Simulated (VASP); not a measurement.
# HgPd (P4/mmm) in VASP: further runs, part 3 of 4

VASP 6.6.1.

### Step 4. Electric field gradients, PBEsol

This run uses another cell than the first one, of 16.95 Å³/atom.

INCAR

```
SYSTEM = HgPd
ALGO = Normal
EDIFF = 1E-8
ENCUT = 520
GGA = PS
ISIF = 2
ISMEAR = -1
LASPH = .True.
LCHARG = .False.
LEFG = .True.
LREAL = .False.
LWAVE = .False.
NBANDS = 18
NELM = 80
PREC = Accurate
SIGMA = 0.05
```

KPOINTS

```
k-points
0
Gamma
  11 11 9
  0 0 0
```

POSCAR

```
HgPd
1.0
    3.0299525574      0.0000000000      0.0000000000
    0.0000000000      3.0299525574      0.0000000000
    0.0000000000      0.0000000000      3.6920000000
Hg Pd
1 1
Direct
    0.0000000000      0.0000000000      0.0000000000
    0.5000000000      0.5000000000      0.5000000000
```

Potentials or basis: VASP PAW PBE potentials, release 64 (Hg, Pd).

The run is started by

```sh
$ cat potpaw_PBE.64/Hg/POTCAR potpaw_PBE.64/Pd/POTCAR > POTCAR
$ mpirun -np 1 vasp_std > vasp.out
```

OUTCAR:

```text
SYSTEM = HgPd
   EDIFF = 1E-8
   ENCUT = 520
   GGA = PS
   ISIF = 2
   ISMEAR = -1
   LASPH = .True.
   LREAL = .False.
   NELM = 80
   PREC = Accurate

 ion  position               nearest neighbor table
   1  0.000  0.000  0.000-   2 2.83   2 2.83   2 2.83   2 2.83   2 2.83   2 2.83   2 2.83   2 2.83

   2  0.500  0.500  0.500-   1 2.83   1 2.83   1 2.83   1 2.83   1 2.83   1 2.83   1 2.83   1 2.83

  LATTYP: Found a simple tetragonal cell.
 ALAT       =     3.0299525574
 C/A-ratio  =     1.2185009270

  Lattice vectors:

 A1 = (   3.0299525574,   0.0000000000,   0.0000000000)
 A2 = (   0.0000000000,   3.0299525574,   0.0000000000)
 A3 = (   0.0000000000,   0.0000000000,   3.6920000000)

Analysis of symmetry for initial positions (statically):
=====================================================================
 Subroutine PRICEL returns:
 Original cell was already a primitive cell.

 Routine SETGRP: Setting up the symmetry group for a
 simple tetragonal supercell.

 Subroutine GETGRP returns: Found 16 space group operations
 (whereof 16 operations were pure point group operations)
 out of a pool of 16 trial point group operations.

The static configuration has the point symmetry D_4h.

Analysis of symmetry for dynamics (positions and initial velocities):
=====================================================================
 Subroutine PRICEL returns:
 Original cell was already a primitive cell.

 Routine SETGRP: Setting up the symmetry group for a
 simple tetragonal supercell.

 Subroutine GETGRP returns: Found 16 space group operations
 (whereof 16 operations were pure point group operations)
 out of a pool of 16 trial point group operations.

The dynamic configuration has the point symmetry D_4h.

 Subroutine INISYM returns: Found 16 space group operations
 (whereof 16 operations are pure point group operations),
 and found     1 'primitive' translations

----------------------------------------------------------------------------------------

                                     Primitive cell

  volume of cell :      33.8948

  direct lattice vectors                    reciprocal lattice vectors
     3.029952557  0.000000000  0.000000000     0.330038171  0.000000000  0.000000000
     0.000000000  3.029952557  0.000000000     0.000000000  0.330038171  0.000000000
     0.000000000  0.000000000  3.692000000     0.000000000  0.000000000  0.270855905

  length of vectors
     3.029952557  3.029952557  3.692000000     0.330038171  0.330038171  0.270855905

  position of ions in fractional coordinates (direct lattice)
     0.000000000  0.000000000  0.000000000
     0.500000000  0.500000000  0.500000000

  ion indices of the primitive-cell ions
   primitive index   ion index
                 1           1
                 2           2

----------------------------------------------------------------------------------------

 KPOINTS: k-points

Automatic generation of k-mesh.
 Grid dimensions read from file:
[... 72 lines left out ...]
   ISYM   =      2    0-nonsym 1-usesym 2-fastsym
   POTIM  = 0.5000    time-step for ionic-motion
   TEBEG  =    0.0;   TEEND  =   0.0 temperature during run
   PSTRESS=    0.0 pullay stress
   NELECT =      22.0000    total number of electrons
   NUPDOWN=      -1.0000    fix difference up-down
   EMIN   =  10.00;   EMAX   =-10.00  energy-range for DOS
   EFERMI =   0.00;   METHOD = LEGACY
   ISMEAR =    -1;   SIGMA  =   0.05  broadening in eV -4-tet -1-fermi 0-gaus
   EFERMI_NEDOS =   21; number of points for ismear=-14 and -15
   IALGO  =     38    algorithm
   IMIX   =      4    mixing-type and parameters
     AMIX     =   0.40;   BMIX     =  1.00
     AMIX_MAG =   1.60;   BMIX_MAG =  1.00
  volume/ion in A,a.u.               =      16.95       114.37
  Fermi-wavevector in a.u.,A,eV,Ry     =   1.417440  2.678573 27.335947  2.009135
  Thomas-Fermi vector in A             =   2.538670
   LORBIT       =      0    0 simple, 1 ext, 2 COOP (PROOUT), +10 PAW based schemes
   GGA     = PS    functional components
   LHFCALC =     F    Hartree Fock is set to
   AEXX    =    0.0000 exact exchange contribution
   IVDW    =     0    specifies the selected vdW correction
   LEPSILON=     F    determine dielectric tensor
   LRPA    =     F    only Hartree local field effects (RPA)
 non-spin polarized calculation
  energy-cutoff  :      520.00
  volume of cell :       33.89
 maximum number of plane-waves:       923
 NGX is ok and might be reduce to    24
   NGX = 11   NGY = 11   NGZ = 13

 number of electron      21.9999999 magnetization

 Free energy of the ion-electron system (eV)
  ---------------------------------------------------
  ext. energy  EPLUGINS =         0.00000000
  ---------------------------------------------------
  free energy    TOTEN  =        -6.98611760 eV

  energy without entropy =       -6.98201386  energy(sigma->0) =       -6.98406573

 E-fermi :   6.7835     XC(G=0): -12.7326

 val. band max:        6.7763712947   @ k =   0.1818   0.0909   0.3333
 cond. band min:       6.8517531349   @ k =   0.2727   0.1818   0.4444
 fundamental gap:      0.0753818403
 Fermi energy:         6.7834807335

 k-point     1 :       0.0000    0.0000    0.0000
  band No.  band energies     occupation
      1      -3.0076      2.00000
      2      -1.7840      2.00000
      3      -1.4931      2.00000
      4      -0.1908      2.00000
      5      -0.1908      2.00000
      6       0.2974      2.00000
[... 481 lines left out ...]
      5      -0.1186      2.00000
      6       0.1335      2.00000
[... 10 lines left out ...]
     17      22.1774      0.00000
     18      23.3234      0.00000

 [... further k-points ...]

------------------------ aborting loop because EDIFF is reached ----------------------------------------

  FORCE on cell =-STRESS in cart. coord.  units (eV):
  Direction    XX          YY          ZZ          XY          YZ          ZX
  --------------------------------------------------------------------------------------
  -------------------------------------------------------------------------------------
  Total        0.1687975      0.1687975      0.3443762      0.0000000      0.0000000      0.0000000
  in kB        7.9789051      7.9789051     16.2783500      0.0000000      0.0000000      0.0000000
  external PRESSURE =      10.7453868 kB  Pullay stress =       0.0000000 kB

 VOLUME and BASIS-vectors are now :
 -----------------------------------------------------------------------------
  energy-cutoff  :      520.00
  volume of cell :       33.89
      direct lattice vectors                 reciprocal lattice vectors
     3.029952557  0.000000000  0.000000000     0.330038171  0.000000000  0.000000000
     0.000000000  3.029952557  0.000000000     0.000000000  0.330038171  0.000000000
     0.000000000  0.000000000  3.692000000     0.000000000  0.000000000  0.270855905

 POSITION                                       TOTAL-FORCE (eV/Angst)
 -----------------------------------------------------------------------------------
      0.00000      0.00000      0.00000         0.000000      0.000000      0.000000
      1.51498      1.51498      1.84600         0.000000      0.000000      0.000000
 -----------------------------------------------------------------------------------
    total drift:                                0.000000      0.000000     -0.000000

  FREE ENERGIE OF THE ION-ELECTRON SYSTEM (eV)
  ---------------------------------------------------
  free  energy   TOTEN  =        -6.9861175956 eV

  energy  without entropy=       -6.9820138565  energy(sigma->0) =       -6.98406573

 Electric field gradients (V/A^2)
---------------------------------------------------------------------
 ion       V_xx      V_yy      V_zz      V_xy      V_xz      V_yz
---------------------------------------------------------------------
   1      41.147    41.147   -82.295     0.000    -0.000     0.000
   2      -8.337    -8.337    16.674     0.000     0.000     0.000
---------------------------------------------------------------------

 Electric field gradients after diagonalization (V/A^2)
 (convention: |V_zz| > |V_xx| > |V_yy|)
----------------------------------------------------------------------
 ion       V_xx      V_yy      V_zz     asymmetry (V_yy - V_xx)/ V_zz
----------------------------------------------------------------------
   1      41.147    41.147   -82.295       0.000
   2      -8.337    -8.337    16.674       0.000
----------------------------------------------------------------------

           NMR quadrupolar parameters

 Cq : quadrupolar parameter    Cq=e*Q*V_zz/h
 eta: asymmetry parameters     (V_yy - V_xx)/ V_zz
 Q  : nuclear electric quadrupole moment in mb (millibarn)
----------------------------------------------------------------------
 ion       Cq(MHz)       eta       Q (mb)
----------------------------------------------------------------------
   1      -0.199       0.000       1.000
   2       0.040       0.000       1.000
----------------------------------------------------------------------
```

stdout:

```text
POSCAR found type information on POSCAR HgPd
 POSCAR found :  2 types and       2 ions
 scaLAPACK will be used
 -----------------------------------------------------------------------------
|                                                                             |
|                                                                             |
|     You enforced a specific xc type in the INCAR file but a different       |
|     I HOPE YOU KNOW WHAT YOU ARE DOING!                                     |
|                                                                             |
 -----------------------------------------------------------------------------

 LDA part: xc-table for (Slater+PW92), standard interpolation
 POSCAR, INCAR and KPOINTS ok, starting setup
 FFT: planning ... GRIDC
 FFT: planning ... GRID_SOFT
 FFT: planning ... GRID
 WAVECAR not read
 entering main loop
ion   1

ion   2
```

Run time: 24 s. Hardware: 1 thread of AMD EPYC 9R45 (Zen 5), shared host; peak memory 0.16 GiB.

Results:

- Free energy: -6.9861 eV
- Pressure: 1.1 GPa
- Band gap on the k mesh: zero (bands 11 and 12 overlap by 3.30 eV)
- Largest electric field gradient by atom: Hg -82.3; Pd +16.7 V/Å²

Electric field gradients, principal values (V/Å²):
```tsv
atom	least	middle	greatest (by size)
1 Hg	41.147	41.147	-82.295
2 Pd	-8.337	-8.337	16.674
```

Caveat: without QUAD_EFG the Cq values of the log hold for a quadrupole moment of 1 mb, not for the nuclei; the PAW data sets were made with another functional, which shifts forces and pressure a little; spin-orbit coupling is left out, which moves the levels of the heavy elements.

### Step 5. Electric field gradients, PBEsol

This run uses another cell than the first one, of 16.95 Å³/atom.

INCAR

```
PREC = Accurate ; ENCUT = 520
EDIFF = 1E-8 ; ISMEAR = -1
SIGMA = 0.05 ; LREAL = False
LASPH = True ; NELM = 100
ALGO = Normal ; ISIF = 2
LWAVE = False ; LCHARG = False
GGA = PS ; LEFG = True
NBANDS = 18
```

KPOINTS

```
Automatic mesh
0
Gamma
  11 11 9
```

POSCAR is that of step 4.

Potentials or basis: VASP PAW PBE potentials, release 64 (Hg, Pd).

The run is started by

```sh
$ cat potpaw_PBE.64/Hg/POTCAR potpaw_PBE.64/Pd/POTCAR > POTCAR
$ mpirun -np 1 vasp_std > vasp.out
```

OUTCAR:

```text
PREC = Accurate
   ENCUT = 520
   EDIFF = 1E-8
   ISMEAR = -1
   LREAL = False
   LASPH = True
   NELM = 100
   ISIF = 2
   GGA = PS

 ion  position               nearest neighbor table
   1  0.000  0.000  0.000-   2 2.83   2 2.83   2 2.83   2 2.83   2 2.83   2 2.83   2 2.83   2 2.83

   2  0.500  0.500  0.500-   1 2.83   1 2.83   1 2.83   1 2.83   1 2.83   1 2.83   1 2.83   1 2.83

  LATTYP: Found a simple tetragonal cell.
 ALAT       =     3.0299525574
 C/A-ratio  =     1.2185009270

  Lattice vectors:

[... 717 lines left out ...]
  FREE ENERGIE OF THE ION-ELECTRON SYSTEM (eV)
  ---------------------------------------------------
  free  energy   TOTEN  =        -6.9861175956 eV

  energy  without entropy=       -6.9820138565  energy(sigma->0) =       -6.98406573

 Electric field gradients (V/A^2)
---------------------------------------------------------------------
 ion       V_xx      V_yy      V_zz      V_xy      V_xz      V_yz
---------------------------------------------------------------------
   1      41.147    41.147   -82.295     0.000    -0.000     0.000
   2      -8.337    -8.337    16.674     0.000     0.000     0.000
---------------------------------------------------------------------

 Electric field gradients after diagonalization (V/A^2)
 (convention: |V_zz| > |V_xx| > |V_yy|)
----------------------------------------------------------------------
 ion       V_xx      V_yy      V_zz     asymmetry (V_yy - V_xx)/ V_zz
----------------------------------------------------------------------
   1      41.147    41.147   -82.295       0.000
   2      -8.337    -8.337    16.674       0.000
----------------------------------------------------------------------

           NMR quadrupolar parameters

 Cq : quadrupolar parameter    Cq=e*Q*V_zz/h
 eta: asymmetry parameters     (V_yy - V_xx)/ V_zz
 Q  : nuclear electric quadrupole moment in mb (millibarn)
----------------------------------------------------------------------
 ion       Cq(MHz)       eta       Q (mb)
----------------------------------------------------------------------
   1      -0.199       0.000       1.000
   2       0.040       0.000       1.000
----------------------------------------------------------------------
```

Run time: 26 s. Hardware: 1 thread of AMD EPYC 9R45 (Zen 5), shared host; peak memory 0.16 GiB.

Results:

| Quantity | Value |
| --- | --- |
| Free energy | -6.9861 eV |
| Pressure | 1.1 GPa |
| Band gap on the k mesh | zero (bands 11 and 12 overlap by 3.30 eV) |
| Largest electric field gradient by atom | Hg -82.3; Pd +16.7 V/Å² |

Levels at points of the mesh, in eV from the Fermi level:
| k point | band 9 | band 10 | band 11 | band 12 | band 13 | band 14 |
| --- | --- | --- | --- | --- | --- | --- |
| (0.00, 0.00, 0.00) | -1.51 | -1.51 | -1.37 | 2.68 | 8.13 | 8.13 |

Electric field gradients, principal values (V/Å²):
| atom | least | middle | greatest (by size) |
| --- | --- | --- | --- |
| 1 Hg | 41.147 | 41.147 | -82.295 |
| 2 Pd | -8.337 | -8.337 | 16.674 |

Caveat: without QUAD_EFG the Cq values of the log hold for a quadrupole moment of 1 mb, not for the nuclei; the PAW data sets were made with another functional, which shifts forces and pressure a little; spin-orbit coupling is left out, which moves the levels of the heavy elements.

[end of part 3 of 4]

The gap in the log of VASP goes by the Fermi energy; the results here count the filled bands.